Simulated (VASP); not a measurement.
Wanted: the native input for a VASP 6.6.1 run.

- Task: single point
- Functional: PBEsol
- Potentials or basis: VASP PAW PBE potentials, release 64 (Ti_sv, Os)
- Cutoff: 520 eV
- k mesh: 13 × 13 × 13
- Occupations: fermi-dirac, width 0.03 eV
- Spin: no spin polarisation
- Dipole correction: no
- Further INCAR settings: ALGO = Normal; EDIFF = 1e-07; NBANDS = 17

The structure of TiOs lies in POSCAR:

```
TiOs
1.0
    3.0800000000      0.0000000000      0.0000000000
    0.0000000000      3.0800000000      0.0000000000
    0.0000000000      0.0000000000      3.0184000000
Ti Os
1 1
Direct
    0.5000000000      0.5000000000      0.5000000000
    0.0000000000      0.0000000000      0.0000000000
```

This cell differs from its parent crystal: zz strain of -2 %.

One way to write it, as run:

INCAR

```
SYSTEM = TiOs
ALGO = Normal
EDIFF = 1E-7
ENCUT = 520
GGA = PS
ISIF = 2
ISMEAR = -1
LASPH = .True.
LCHARG = .False.
LREAL = .False.
LWAVE = .False.
NBANDS = 17
NELM = 80
PREC = Accurate
SIGMA = 0.03
```

KPOINTS

```
k-points
0
Gamma
  13 13 13
  0 0 0
```

Potentials or basis: VASP PAW PBE potentials, release 64 (Ti_sv, Os).

Launch:

```bash
$ cat potpaw_PBE.64/Ti_sv/POTCAR potpaw_PBE.64/Os/POTCAR > POTCAR
$ mpirun -np 1 vasp_std > vasp.out
```

Results of the run:

```json
{
 "Pressure": "0.6 GPa",
 "Band gap on the k mesh": "zero (bands 10 and 11 overlap by 1.15 eV)"
}
```

Caveat: the cell differs from its parent crystal (zz strain of -2 %); the stress differs along the axes, from -2 to 5 GPa; the PAW data sets were made with another functional, which shifts forces and pressure a little; spin-orbit coupling is left out, which moves the levels of the heavy elements.

It took 35 s on 1 thread of Intel(R) Xeon(R) 6975P-C (Granite Rapids) (shared host), peak memory 0.22 GiB.
